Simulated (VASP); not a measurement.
# Mg3Zn (Pmm2) in VASP: a series of runs, part 2 of 2

VASP 6.6.1.

## Step 3: Single point, r2SCAN

POSCAR reads:

```
Mg3Zn
1.0
    3.1706195500      0.0000000000      0.0000000000
    0.0000000000      4.8355762500      0.0000000000
    0.0000000000      0.0000000000      5.1711574100
Mg Zn
3 1
Direct
    0.0000000000      0.0000000000      0.6743506400
    0.0000000000      0.5000000000      0.3201014700
    0.5000000000      0.5000000000      0.8354116700
    0.5000000000      0.0000000000      0.1701362100
```

INCAR.step1 reads:

```
SYSTEM = Mg3Zn
PREC     = Accurate       ! precision mode
ENCUT    = 660            ! plane-wave cutoff, eV
ISMEAR   = 0              ! smearing method
SIGMA    = 0.05           ! smearing width, eV
LREAL    = .FALSE.        ! projectors in reciprocal space
LASPH    = .TRUE.         ! aspherical terms in the spheres
NELM     = 120            ! most SCF steps
NBANDS   = 17             ! bands
GGA      = PE             ! functional
ALGO     = Normal         ! electronic algorithm
EDIFF    = 1E-5           ! SCF threshold, eV
LWAVE    = .TRUE.         ! write WAVECAR
LCHARG   = .FALSE.        ! write CHGCAR
GGA_COMPAT= .FALSE.
```

INCAR.step2 reads:

```
SYSTEM = Mg3Zn
PREC     = Accurate       ! precision mode
ENCUT    = 660            ! plane-wave cutoff, eV
EDIFF    = 1E-6           ! SCF threshold, eV
ISMEAR   = 0              ! smearing method
SIGMA    = 0.05           ! smearing width, eV
LREAL    = .FALSE.        ! projectors in reciprocal space
LASPH    = .TRUE.         ! aspherical terms in the spheres
NELM     = 120            ! most SCF steps
ALGO     = Normal         ! electronic algorithm
ISIF     = 2              ! what is computed and relaxed
LWAVE    = .FALSE.        ! write WAVECAR
LCHARG   = .FALSE.        ! write CHGCAR
METAGGA  = R2SCAN         ! meta-GGA
LMIXTAU  = .TRUE.       
NBANDS   = 17             ! bands
ISTART   = 1            
GGA_COMPAT= .FALSE.
```

KPOINTS reads:

```
Automatic mesh
0
G
  10 8 8
  0 0 0
```

Potentials or basis: VASP PAW PBE potentials, release 64 (Mg, Zn).

Started as:

```sh
cat potpaw_PBE.64/Mg/POTCAR potpaw_PBE.64/Zn/POTCAR > POTCAR
cp INCAR.step1 INCAR
mpirun -np 1 vasp_std > vasp.out
cp INCAR.step2 INCAR
mpirun -np 1 vasp_std > vasp.out
```

OUTCAR:

```text
SYSTEM = Mg3Zn
   PREC = Accurate
   ENCUT = 660
   EDIFF = 1E-6
   ISMEAR = 0
   LREAL = .FALSE.
   LASPH = .TRUE.
   NELM = 120
   ISIF = 2
   METAGGA = R2SCAN
   ISTART = 1

 ion  position               nearest neighbor table
   1  0.000  0.000  0.674-   3 3.01   3 3.01   3 3.01   3 3.01   4 3.01   4 3.01   2 3.03   2 3.03
                             4 3.05   4 3.05
   2  0.000  0.500  0.320-   3 2.97   3 2.97   4 2.99   4 2.99   4 2.99   4 2.99   1 3.03   1 3.03
                             3 3.10   3 3.10
   3  0.500  0.500  0.835-   2 2.97   2 2.97   4 2.97   4 2.97   1 3.01   1 3.01   1 3.01   1 3.01
                             2 3.10   2 3.10
   4  0.500  0.000  0.170-   3 2.97   3 2.97   2 2.99   2 2.99   2 2.99   2 2.99   1 3.01   1 3.01
                             1 3.05   1 3.05

  LATTYP: Found a simple orthorhombic cell.
 ALAT       =     3.1706195500
 B/A-ratio  =     1.5251203034
 C/A-ratio  =     1.6309611823

  Lattice vectors:

 A1 = (   3.1706195500,   0.0000000000,   0.0000000000)
 A2 = (   0.0000000000,   4.8355762500,   0.0000000000)
 A3 = (   0.0000000000,   0.0000000000,   5.1711574100)

Analysis of symmetry for initial positions (statically):
=====================================================================
 Subroutine PRICEL returns:
 Original cell was already a primitive cell.

 Routine SETGRP: Setting up the symmetry group for a
 simple orthorhombic supercell.

 Subroutine GETGRP returns: Found  4 space group operations
 (whereof  4 operations were pure point group operations)
 out of a pool of  8 trial point group operations.

The static configuration has the point symmetry C_2v.

Analysis of symmetry for dynamics (positions and initial velocities):
=====================================================================
 Subroutine PRICEL returns:
 Original cell was already a primitive cell.

 Routine SETGRP: Setting up the symmetry group for a
 simple orthorhombic supercell.

 Subroutine GETGRP returns: Found  4 space group operations
 (whereof  4 operations were pure point group operations)
 out of a pool of  8 trial point group operations.

The dynamic configuration has the point symmetry C_2v.

 Subroutine INISYM returns: Found  4 space group operations
 (whereof  4 operations are pure point group operations),
 and found     1 'primitive' translations

----------------------------------------------------------------------------------------

                                     Primitive cell

  volume of cell :      79.2830

  direct lattice vectors                    reciprocal lattice vectors
     3.170619550  0.000000000  0.000000000     0.315395772  0.000000000  0.000000000
     0.000000000  4.835576250  0.000000000     0.000000000  0.206800586  0.000000000
     0.000000000  0.000000000  5.171157410     0.000000000  0.000000000  0.193380306

  length of vectors
     3.170619550  4.835576250  5.171157410     0.315395772  0.206800586  0.193380306

  position of ions in fractional coordinates (direct lattice)
     0.000000000  0.000000000  0.674350640
     0.000000000  0.500000000  0.320101470
     0.500000000  0.500000000  0.835411670
     0.500000000  0.000000000  0.170136210

  ion indices of the primitive-cell ions
   primitive index   ion index
[... 24 lines left out ...]
     0.000000000  0.000000000  0.000000000

 Subroutine IBZKPT returns following result:
 ===========================================

 Found    150 irreducible k-points:

 Following reciprocal coordinates:
            Coordinates               Weight
  0.000000  0.000000  0.000000      1.000000
  0.100000  0.000000  0.000000      2.000000
  0.200000  0.000000  0.000000      2.000000
  0.300000  0.000000  0.000000      2.000000
  0.400000  0.000000  0.000000      2.000000
  0.500000  0.000000  0.000000      1.000000
[... 16 lines left out ...]
  0.400000  0.375000  0.000000      4.000000
  0.500000  0.375000  0.000000      2.000000
 [... further k-points ...]
   k-points           NKPTS =    150   k-points in BZ     NKDIM =    150   number of bands    NBANDS=     17
   number of dos      NEDOS =    301   number of ions     NIONS =      4
   total plane-waves  NPLWV =  56448
   dimension x,y,z NGX =    28 NGY =   42 NGZ =   48
   dimension x,y,z NGXF=    56 NGYF=   84 NGZF=   96
   ions per type =               3   1
   NGX,Y,Z   is equivalent  to a cutoff of  14.68, 14.44, 15.43 a.u.
   NGXF,Y,Z  is equivalent  to a cutoff of  29.36, 28.88, 30.86 a.u.
 SYSTEM =  Mg3Zn
   PREC   = accura    normal or accurate (medium, high low for compatibility)
   ISTART =      1    job   : 0-new  1-cont  2-samecut
   ICHARG =      0    charge: 1-file 2-atom 10-const
   ISPIN  =      1    spin polarized calculation?
   LNONCOLLINEAR =      F non collinear calculations
   LSORBIT =      F    spin-orbit coupling
   LASPH  =      T    aspherical Exc in radial PAW
   ENCUT  =  660.0 eV  48.51 Ry    6.96 a.u.   6.64 10.13 10.83*2*pi/ulx,y,z
   NELM   =    120;   NELMIN=  2; NELMDL=  0     # of ELM steps
   EDIFF  = 0.1E-05   stopping-criterion for ELM
   LREAL  =      F    real-space projection
   EDIFFG = 0.1E-04   stopping-criterion for IOM
   NSW    =      0    number of steps for IOM
   IBRION =     -1    ionic relax: 0-MD 1-quasi-New 2-CG
   NFREE  =      0    steps in history (QN), initial steepest desc. (CG)
   ISIF   =      2    stress and relaxation
   ISYM   =      2    0-nonsym 1-usesym 2-fastsym
   POTIM  = 0.5000    time-step for ionic-motion
   TEBEG  =    0.0;   TEEND  =   0.0 temperature during run
   PSTRESS=    0.0 pullay stress
   NELECT =      18.0000    total number of electrons
   NUPDOWN=      -1.0000    fix difference up-down
   EMIN   =  10.00;   EMAX   =-10.00  energy-range for DOS
   EFERMI =   0.00;   METHOD = LEGACY
   ISMEAR =     0;   SIGMA  =   0.05  broadening in eV -4-tet -1-fermi 0-gaus
   EFERMI_NEDOS =   21; number of points for ismear=-14 and -15
   IALGO  =     38    algorithm
   IMIX   =      4    mixing-type and parameters
     AMIX     =   0.40;   BMIX     =  1.00
     AMIX_MAG =   1.60;   BMIX_MAG =  1.00
  volume/ion in A,a.u.               =      19.82       133.76
  Fermi-wavevector in a.u.,A,eV,Ry     =   0.998709  1.887286 13.570718  0.997420
  Thomas-Fermi vector in A             =   2.130951
   LORBIT       =      0    0 simple, 1 ext, 2 COOP (PROOUT), +10 PAW based schemes
   METAGGA = R2SCAN    functional components
   LHFCALC =     F    Hartree Fock is set to
   AEXX    =    0.0000 exact exchange contribution
   IVDW    =     0    specifies the selected vdW correction
   LEPSILON=     F    determine dielectric tensor
   LRPA    =     F    only Hartree local field effects (RPA)
 non-spin polarized calculation
 Gauss-broadening in eV      SIGMA  =   0.05
  energy-cutoff  :      660.00
  volume of cell :       79.28
 maximum number of plane-waves:      3076
 NGX is ok and might be reduce to    28
   NGX = 13   NGY = 21   NGZ = 21

 number of electron      17.9999994 magnetization

 Free energy of the ion-electron system (eV)
  ---------------------------------------------------
  ext. energy  EPLUGINS =         0.00000000
  ---------------------------------------------------
  free energy    TOTEN  =       -21.34782378 eV

  energy without entropy =      -21.34641430  energy(sigma->0) =      -21.34711904

 E-fermi :   2.9107     XC(G=0):  -9.9571

 val. band max:        2.8692190843   @ k =   0.1000   0.0000   0.3750
 cond. band min:       2.9123252844   @ k =   0.4000   0.2500   0.3750
 fundamental gap:      0.0431062001
 Fermi energy:         2.9107251228

 k-point     1 :       0.0000    0.0000    0.0000
  band No.  band energies     occupation
      1      -5.4419      2.00000
      2      -4.6828      2.00000
      3      -4.6162      2.00000
      4      -4.5400      2.00000
      5      -4.4163      2.00000
      6      -4.4156      2.00000
[... 457 lines left out ...]
      4      -4.5095      2.00000
      5      -4.3967      2.00000
      6      -0.7984      2.00000
[... 9 lines left out ...]
     16       7.7902      0.00000
     17       7.9667      0.00000

 [... further k-points ...]
[... 5 lines left out ...]
  --------------------------------------------------------------------------------------
  -------------------------------------------------------------------------------------
  Total       -0.0477037     -0.0684609      0.0207537      0.0000000      0.0000000      0.0000000
  in kB       -0.9640128     -1.3834807      0.4193985      0.0000000      0.0000000      0.0000000
  external PRESSURE =      -0.6426983 kB  Pullay stress =       0.0000000 kB

 VOLUME and BASIS-vectors are now :
 -----------------------------------------------------------------------------
  energy-cutoff  :      660.00
  volume of cell :       79.28
      direct lattice vectors                 reciprocal lattice vectors
     3.170619550  0.000000000  0.000000000     0.315395772  0.000000000  0.000000000
     0.000000000  4.835576250  0.000000000     0.000000000  0.206800586  0.000000000
     0.000000000  0.000000000  5.171157410     0.000000000  0.000000000  0.193380306

 POSITION                                       TOTAL-FORCE (eV/Angst)
 -----------------------------------------------------------------------------------
      0.00000      0.00000      3.48717         0.000000      0.000000      0.001421
      0.00000      2.41779      1.65530         0.000000      0.000000     -0.004002
      1.58531      2.41779      4.32005         0.000000      0.000000     -0.008905
      1.58531      0.00000      0.87980         0.000000      0.000000      0.011486
 -----------------------------------------------------------------------------------
    total drift:                                0.000000     -0.000000      0.012042

  FREE ENERGIE OF THE ION-ELECTRON SYSTEM (eV)
  ---------------------------------------------------
  free  energy   TOTEN  =       -21.3478237755 eV

  energy  without entropy=      -21.3464142970  energy(sigma->0) =      -21.34711904
```

It took 17 min on 1 thread of Intel Xeon 8259CL, shared host; peak memory 0.46 GiB.

Results:

```
Free energy            : -21.3478 eV
Pressure               : -0.1 GPa
Largest force          : 0.011 eV/Å
Band gap on the k mesh : zero (bands 9 and 10 overlap by 2.48 eV)
```

Forces in eV/Å, atoms in the order of the input:
```
Mg   0.000  0.000  0.001
Mg   0.000  0.000 -0.004
Mg   0.000  0.000 -0.009
Zn   0.000  0.000  0.011
```

Levels at points of the mesh, in eV from the Fermi level:
| k point | band 7 | band 8 | band 9 | band 10 | band 11 | band 12 |
| --- | --- | --- | --- | --- | --- | --- |
| (0.00, 0.00, 0.00) | -2.55 | -2.28 | -1.93 | -0.64 | 3.38 | 4.36 |
| (0.50, 0.00, 0.00) | -4.06 | 0.98 | 1.03 | 1.32 | 1.48 | 1.90 |
| (0.00, 0.50, 0.00) | -6.28 | -1.22 | -1.07 | -0.38 | 0.42 | 6.31 |
| (0.50, 0.50, 0.00) | -2.54 | -2.51 | -2.18 | 2.10 | 2.55 | 2.77 |
| (0.00, 0.00, 0.50) | -6.43 | -0.75 | -0.10 | 0.32 | 0.50 | 4.95 |
| (0.50, 0.00, 0.50) | -2.82 | -2.71 | -2.25 | 2.49 | 3.22 | 3.63 |
| (0.00, 0.50, 0.50) | -4.90 | -4.79 | -4.54 | 5.71 | 6.16 | 6.42 |
| (0.50, 0.50, 0.50) | -1.63 | -1.62 | -1.50 | -1.45 | -0.25 | 0.10 |

Caveat: the PAW data sets were made with another functional, which shifts forces and pressure a little.
